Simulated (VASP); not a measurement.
# Ta2O5 (P1) in VASP: single point with PBEsol

Aim: the single point of Ta2O5 with PBEsol.

Program: VASP 6.6.1. These are calculated values, not measurements. Logs are shortened: lines on timing, memory, paths and dates and some standing lists are left out, and cuts for length are marked.

## 1. The cell of the first run

The typed cell holds 7 atoms: a = 3.901 Å, b = 3.901 Å, c = 5.749 Å, α = 110.49°, β = 110.49°, γ = 81.18°.

## 2. Single point, PBEsol

Contents of INCAR:

```
SYSTEM = Ta2O5
PREC     = Accurate       ! precision mode
ENCUT    = 520            ! plane-wave cutoff, eV
EDIFF    = 1E-7           ! SCF threshold, eV
ISMEAR   = 0              ! smearing method
SIGMA    = 0.05           ! smearing width, eV
LREAL    = .FALSE.        ! projectors in reciprocal space
LASPH    = .TRUE.         ! aspherical terms in the spheres
NELM     = 100            ! most SCF steps
ALGO     = Normal         ! electronic algorithm
ISIF     = 2              ! what is computed and relaxed
LWAVE    = .FALSE.        ! write WAVECAR
LCHARG   = .TRUE.         ! write CHGCAR
GGA      = PS             ! functional
LELF     = .TRUE.         ! ELF
LVHAR    = .TRUE.       
NBANDS   = 35             ! bands
```

Contents of KPOINTS:

```
Automatic mesh
0
G
  8 8 6
  0 0 0
```

Contents of POSCAR:

```
Ta2O5
1.0
    2.9621467559     -2.5380406594      0.0166874682
    2.9621467559      2.5380406594      0.0166874682
   -2.6788125954      0.0000000000      5.0872750641
Ta O
2 5
Direct
    0.2312115468      0.1509661098      0.2922341406
    0.8490338902      0.7687884532      0.7077658594
    0.6402922350      0.2312609304      0.6363989225
    0.2483745857      0.1190500417      0.9412299453
    0.2795001799      0.7347047513      0.4849156476
    0.8951548895      0.7658303455      0.0286013499
    0.7829440008      0.3739126962      0.3334323727
```

Potentials or basis: VASP PAW PBE potentials, release 64 (Ta_pv, O).

Run with:

```bash
cat potpaw_PBE.64/Ta_pv/POTCAR potpaw_PBE.64/O/POTCAR > POTCAR
mpirun -np 1 vasp_std > vasp.out
```

OUTCAR:

```text
SYSTEM = Ta2O5
   PREC = Accurate
   ENCUT = 520
   EDIFF = 1E-7
   ISMEAR = 0
   LREAL = .FALSE.
   LASPH = .TRUE.
   NELM = 100
   ISIF = 2
   GGA = PS

 ion  position               nearest neighbor table
   1  0.231  0.151  0.292-   7 1.88   6 1.97   4 2.00   3 2.02   5 2.16   5 2.22   7 2.35   2 3.07
                             2 3.32   2 3.33   2 3.33
   2  0.849  0.769  0.708-   6 1.79   3 1.98   4 2.00   7 2.12   5 2.14   3 2.22   5 2.41   1 3.07
                             1 3.32   1 3.33   1 3.33
   3  0.640  0.231  0.636-   2 1.98   1 2.02   2 2.22
   4  0.248  0.119  0.941-   2 2.00   1 2.00
   5  0.280  0.735  0.485-   2 2.14   1 2.16   1 2.22   2 2.41
   6  0.895  0.766  0.029-   2 1.79   1 1.97
   7  0.783  0.374  0.333-   1 1.88   2 2.12   1 2.35

  LATTYP: Found a base centered monoclinic cell.
 ALAT       =     5.9243875211
 B/A-ratio  =     0.8568111557
 C/A-ratio  =     0.9704749920
 COS(beta)  =    -0.4609313626

  Lattice vectors:

 A1 = (   2.9621467559,  -2.5380406594,   0.0166874682)
 A2 = (   2.9621467559,   2.5380406594,   0.0166874682)
 A3 = (  -2.6788125954,   0.0000000000,   5.0872750641)

Analysis of symmetry for initial positions (statically):
=====================================================================
 Subroutine PRICEL returns:
 Original cell was already a primitive cell.

 Routine SETGRP: Setting up the symmetry group for a
 base centered monoclinic supercell.

 Subroutine GETGRP returns: Found  1 space group operations
 (whereof  1 operations were pure point group operations)
 out of a pool of  4 trial point group operations.

The static configuration has the point symmetry C_1 .

Analysis of symmetry for dynamics (positions and initial velocities):
=====================================================================
 Subroutine PRICEL returns:
 Original cell was already a primitive cell.

 Routine SETGRP: Setting up the symmetry group for a
 base centered monoclinic supercell.

 Subroutine GETGRP returns: Found  1 space group operations
 (whereof  1 operations were pure point group operations)
 out of a pool of  4 trial point group operations.

The dynamic configuration has the point symmetry C_1 .

 Subroutine INISYM returns: Found  1 space group operations
 (whereof  1 operations are pure point group operations),
 and found     1 'primitive' translations

----------------------------------------------------------------------------------------

                                     Primitive cell

  volume of cell :      76.7197

  direct lattice vectors                    reciprocal lattice vectors
     2.962146756 -2.538040659  0.016687468     0.168297248 -0.197002360  0.088620486
     2.962146756  2.538040659  0.016687468     0.168297248  0.197002360  0.088620486
    -2.678812595  0.000000000  5.087275064    -0.001104110  0.000000000  0.195987495

  length of vectors
     3.900800208  3.900800208  5.749469932     0.273838427  0.273838427  0.195990605

  position of ions in fractional coordinates (direct lattice)
     0.231211547  0.150966110  0.292234141
     0.849033890  0.768788453  0.707765859
     0.640292235  0.231260930  0.636398922
     0.248374586  0.119050042  0.941229945
     0.279500180  0.734704751  0.484915648
     0.895154889  0.765830345  0.028601350
     0.782944001  0.373912696  0.333432373

  ion indices of the primitive-cell ions
   primitive index   ion index
                 1           1
                 2           2
                 3           3
                 4           4
                 5           5
                 6           6
                 7           7

----------------------------------------------------------------------------------------

 KPOINTS: Automatic mesh

Automatic generation of k-mesh.
 Grid dimensions read from file:
 generate k-points for:    8    8    6

 Generating k-lattice:

  Cartesian coordinates                     Fractional coordinates (reciprocal lattice)
     0.021037156 -0.024625295  0.011077561     0.125000000  0.000000000 -0.000000000
     0.021037156  0.024625295  0.011077561     0.000000000  0.125000000 -0.000000000
    -0.000184018  0.000000000  0.032664583     0.000000000  0.000000000  0.166666667

  Length of vectors
     0.034229803  0.034229803  0.032665101

  Shift w.r.t. Gamma in fractional coordinates (k-lattice)
     0.000000000  0.000000000  0.000000000

 Subroutine IBZKPT returns following result:
 ===========================================

 Found    196 irreducible k-points:

 Following reciprocal coordinates:
            Coordinates               Weight
  0.000000  0.000000  0.000000      1.000000
  0.125000  0.000000  0.000000      2.000000
 -0.000000 -0.125000  0.000000      2.000000
  0.250000  0.000000  0.000000      2.000000
 -0.000000 -0.250000  0.000000      2.000000
  0.375000  0.000000  0.000000      2.000000
[... 16 lines left out ...]
  0.375000  0.250000 -0.000000      2.000000
 -0.250000 -0.375000  0.000000      2.000000
 [... further k-points ...]
   k-points           NKPTS =    196   k-points in BZ     NKDIM =    196   number of bands    NBANDS=     35
   number of dos      NEDOS =    301   number of ions     NIONS =      7
   total plane-waves  NPLWV =  43200
   dimension x,y,z NGX =    30 NGY =   30 NGZ =   48
   dimension x,y,z NGXF=    60 NGYF=   60 NGZF=   96
   ions per type =               2   5
   NGX,Y,Z   is equivalent  to a cutoff of  12.79, 12.79, 13.88 a.u.
   NGXF,Y,Z  is equivalent  to a cutoff of  25.57, 25.57, 27.76 a.u.
 SYSTEM =  Ta2O5
   PREC   = accura    normal or accurate (medium, high low for compatibility)
   ISTART =      0    job   : 0-new  1-cont  2-samecut
   ICHARG =      2    charge: 1-file 2-atom 10-const
   ISPIN  =      1    spin polarized calculation?
   LNONCOLLINEAR =      F non collinear calculations
   LSORBIT =      F    spin-orbit coupling
   LASPH  =      T    aspherical Exc in radial PAW
   ENCUT  =  520.0 eV  38.22 Ry    6.18 a.u.   7.25  7.25 10.69*2*pi/ulx,y,z
   NELM   =    100;   NELMIN=  2; NELMDL= -5     # of ELM steps
   EDIFF  = 0.1E-06   stopping-criterion for ELM
   LREAL  =      F    real-space projection
   EDIFFG = 0.1E-05   stopping-criterion for IOM
   NSW    =      0    number of steps for IOM
   IBRION =     -1    ionic relax: 0-MD 1-quasi-New 2-CG
   NFREE  =      0    steps in history (QN), initial steepest desc. (CG)
   ISIF   =      2    stress and relaxation
   ISYM   =      2    0-nonsym 1-usesym 2-fastsym
   POTIM  = 0.5000    time-step for ionic-motion
   TEBEG  =    0.0;   TEEND  =   0.0 temperature during run
   PSTRESS=    0.0 pullay stress
   NELECT =      52.0000    total number of electrons
   NUPDOWN=      -1.0000    fix difference up-down
   EMIN   =  10.00;   EMAX   =-10.00  energy-range for DOS
   EFERMI =   0.00;   METHOD = LEGACY
   ISMEAR =     0;   SIGMA  =   0.05  broadening in eV -4-tet -1-fermi 0-gaus
   EFERMI_NEDOS =   21; number of points for ismear=-14 and -15
   IALGO  =     38    algorithm
   IMIX   =      4    mixing-type and parameters
     AMIX     =   0.40;   BMIX     =  1.00
     AMIX_MAG =   1.60;   BMIX_MAG =  1.00
  volume/ion in A,a.u.               =      10.96        73.96
  Fermi-wavevector in a.u.,A,eV,Ry     =   1.438049  2.717519 28.136643  2.067985
  Thomas-Fermi vector in A             =   2.557059
   LORBIT       =      0    0 simple, 1 ext, 2 COOP (PROOUT), +10 PAW based schemes
   GGA     = PS    functional components
   LHFCALC =     F    Hartree Fock is set to
   AEXX    =    0.0000 exact exchange contribution
   IVDW    =     0    specifies the selected vdW correction
   LEPSILON=     F    determine dielectric tensor
   LRPA    =     F    only Hartree local field effects (RPA)
 non-spin polarized calculation
 Gauss-broadening in eV      SIGMA  =   0.05
  energy-cutoff  :      520.00
  volume of cell :       76.72
 maximum number of plane-waves:      2084
 NGX is ok and might be reduce to    30
   NGX = 15   NGY = 15   NGZ = 21

 number of electron      52.0000000 magnetization

 Free energy of the ion-electron system (eV)
  ---------------------------------------------------
  ext. energy  EPLUGINS =         0.00000000
  ---------------------------------------------------
  free energy    TOTEN  =       -68.32726083 eV

  energy without entropy =      -68.32726083  energy(sigma->0) =      -68.32726083

 E-fermi :   3.5052     XC(G=0): -11.7874

 val. band max:        3.2803274777   @ k =   0.0000   0.0000   0.0000
 cond. band min:       5.5110966230   @ k =   0.5000   0.0000   0.0000
 fundamental gap:      2.2307691453
 Fermi energy:         3.5051619965

 k-point     1 :       0.0000    0.0000    0.0000
  band No.  band energies     occupation
      1     -31.6803      2.00000
      2     -31.4672      2.00000
      3     -31.3045      2.00000
      4     -31.2551      2.00000
      5     -31.2266      2.00000
      6     -31.0392      2.00000
[... 27 lines left out ...]
     34       9.7224      0.00000
     35      10.5581      0.00000

 k-point     2 :       0.1250    0.0000    0.0000
  band No.  band energies     occupation
      1     -31.6716      2.00000
      2     -31.4689      2.00000
      3     -31.3126      2.00000
      4     -31.2626      2.00000
      5     -31.2238      2.00000
      6     -31.0494      2.00000
[... 27 lines left out ...]
     34       9.8017      0.00000
     35      10.5251      0.00000

 k-point     3 :      -0.0000   -0.1250    0.0000
  band No.  band energies     occupation
      1     -31.6715      2.00000
      2     -31.4706      2.00000
      3     -31.3091      2.00000
      4     -31.2603      2.00000
      5     -31.2281      2.00000
      6     -31.0516      2.00000
[... 27 lines left out ...]
     34       9.8915      0.00000
     35      10.4522      0.00000

 k-point     4 :       0.2500    0.0000    0.0000
  band No.  band energies     occupation
      1     -31.6507      2.00000
      2     -31.4708      2.00000
      3     -31.3351      2.00000
      4     -31.2730      2.00000
      5     -31.2251      2.00000
      6     -31.0731      2.00000
[... 27 lines left out ...]
     34      10.1002      0.00000
     35      10.5227      0.00000

 k-point     5 :      -0.0000   -0.2500    0.0000
  band No.  band energies     occupation
      1     -31.6491      2.00000
      2     -31.4790      2.00000
      3     -31.3230      2.00000
      4     -31.2733      2.00000
      5     -31.2282      2.00000
      6     -31.0826      2.00000
[... 638 lines left out ...]
 k-point    22 :       0.2500    0.2500    0.0000
  band No.  band energies     occupation
      1     -31.5960      2.00000
      2     -31.5124      2.00000
      3     -31.3301      2.00000
      4     -31.2843      2.00000
      5     -31.2378      2.00000
      6     -31.1269      2.00000
[... 27 lines left out ...]
     34       9.8001      0.00000
     35      10.2371      0.00000

 k-point    23 :       0.3750    0.2500   -0.0000
  band No.  band energies     occupation
      1     -31.5964      2.00000
      2     -31.5126      2.00000
      3     -31.3503      2.00000
      4     -31.2987      2.00000
      5     -31.2529      2.00000
      6     -31.1113      2.00000
[... 27 lines left out ...]
     34       9.7931      0.00000
     35      10.2999      0.00000

 k-point    24 :      -0.2500   -0.3750    0.0000
  band No.  band energies     occupation
      1     -31.5886      2.00000
      2     -31.5259      2.00000
      3     -31.3394      2.00000
      4     -31.3087      2.00000
      5     -31.2444      2.00000
      6     -31.1201      2.00000
[... 27 lines left out ...]
     34       9.7037      0.00000
     35      10.3780      0.00000

 [... further k-points ...]
[... 5 lines left out ...]
  --------------------------------------------------------------------------------------
  -------------------------------------------------------------------------------------
  Total        1.1242187      0.5297255      3.2036850     -0.7120876      0.2382032     -0.3515941
  in kB       23.4776489     11.0625351     66.9042348    -14.8708995      4.9745233     -7.3425239
  external PRESSURE =      33.8148063 kB  Pullay stress =       0.0000000 kB

 VOLUME and BASIS-vectors are now :
 -----------------------------------------------------------------------------
  energy-cutoff  :      520.00
  volume of cell :       76.72
      direct lattice vectors                 reciprocal lattice vectors
     2.962146756 -2.538040659  0.016687468     0.168297248 -0.197002360  0.088620486
     2.962146756  2.538040659  0.016687468     0.168297248  0.197002360  0.088620486
    -2.678812595  0.000000000  5.087275064    -0.001104110  0.000000000  0.195987495

 POSITION                                       TOTAL-FORCE (eV/Angst)
 -----------------------------------------------------------------------------------
      0.34923     -0.20367      1.49305         1.558554     -0.307115     -1.247428
      2.89626     -0.20367      3.62760         1.876409      0.442832     -2.502031
      0.87687     -1.03814      3.25208        -0.326093     -0.105647      0.569213
     -1.43301     -0.32823      4.79443        -1.009416      0.034377      0.826535
      1.70523      1.15533      2.48382         0.073211     -0.023253      0.018486
      4.84346     -0.32823      0.17322        -1.782300     -0.198045      2.011492
      2.53358     -1.03814      1.71557        -0.390365      0.156851      0.323732
 -----------------------------------------------------------------------------------
    total drift:                                0.000070     -0.000005     -0.000343

  FREE ENERGIE OF THE ION-ELECTRON SYSTEM (eV)
  ---------------------------------------------------
  free  energy   TOTEN  =       -68.3272608257 eV

  energy  without entropy=      -68.3272608257  energy(sigma->0) =      -68.32726083
```

Wall time 7.2 min (1 thread of Intel Xeon 6975P-C (Granite Rapids), shared host); peak memory 0.49 GiB.

What came out:

| Quantity | Value |
| --- | --- |
| Free energy | -68.3273 eV |
| Pressure | 3.4 GPa |
| Largest force | 3.159 eV/Å |
| Band gap on the k mesh | 2.23 eV, indirect (least direct gap 2.70 eV) |

Forces in eV/Å, atoms in the order of the input:
```
Ta   1.559 -0.307 -1.247
Ta   1.876  0.443 -2.502
O   -0.326 -0.106  0.569
O   -1.009  0.034  0.827
O    0.073 -0.023  0.018
O   -1.782 -0.198  2.011
O   -0.390  0.157  0.324
```

Caveat: the cell differs from its parent crystal (all O atoms moved +0.113 Å, as atom 3 towards its neighbour atom 7 (O) at 2.260 Å); the PAW data sets were made with another functional, which shifts forces and pressure a little; spin-orbit coupling is left out, which moves the levels of the heavy elements. A k mesh can miss the band edges.
